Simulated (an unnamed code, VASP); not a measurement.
One calculation of AgB2, two programs

```xyz
3
Lattice="3.0000 0.0000 0.0000 -1.5000 2.5981 0.0000 0.0000 0.0000 3.2400" Properties=species:S:1:pos:R:3 pbc="T T T"
Ag    0.0000    0.0000    0.0000
B     0.0000    1.7321    1.6200
B     1.5000    0.8660    1.6200
```

Alike in both runs: task relaxation of cell and atoms; functional PBE; k mesh 6 × 6 × 6; occupations gaussian, width 0.1 eV; no spin polarisation.

|  | VASP | unnamed code |
| --- | --- | --- |
| version | VASP 6.6.1 | unnamed code |
| potentials or method | VASP PAW PBE potentials, release 64 (Ag, B) | scalar-relativistic, plane waves, PAW |
| plane-wave cutoff (eV) | 600 | 420 |
| valence electrons in the cell | 17 | 25 |

VASP gave:

| Property | Result |
| --- | --- |
| gap on the k mesh at the Fermi level, each at its own relaxed structure (eV) | none |
| relaxed volume (Å³/atom) | 10.69 |
| relaxed cell length with the largest relative difference (Å) | 3.020 |
| energy change over the relaxation (meV/atom) | -448 |

Task: What did the unnamed code give for the same quantities?

Result: gap on the k mesh at the Fermi level, each at its own relaxed structure (eV): none; relaxed volume (Å³/atom): 10.71; relaxed cell length with the largest relative difference (Å): 3.023; energy change over the relaxation (meV/atom): -451.

A gap of «none» marks a metal or a gap that the smearing closes. The two sets of potentials don't hold the same shells in valence.

Caveats: the k mesh is coarse (spacing up to 0.40 Å⁻¹), so the values aren't converged; the volume moved by over 15 % (VASP). PBE usually gives volumes a little too large and moduli too small. Zero-point motion and thermal expansion aren't in these numbers.

Time and hardware:

|  | VASP | unnamed code |
| --- | --- | --- |
| wall time | not given | 12 s |
| run on | 1 core | 1 thread |
| processor | Intel Xeon 6975P-C (Granite Rapids) | Arm Neoverse V1 |
| launch command | `mpirun -np 1 vasp_std > vasp.out` | `dft run input.yaml --threads 1 --pin off --max-ram 2560MiB --backend cpu --events-out ev --progress --plain --runs-dir out` |

Each time is that of a single run on a host shared with other jobs, which can slow it. The unnamed code's time covers its whole relaxation, of 11 steps. The unnamed code was a development build. These times show the scale of the cost.
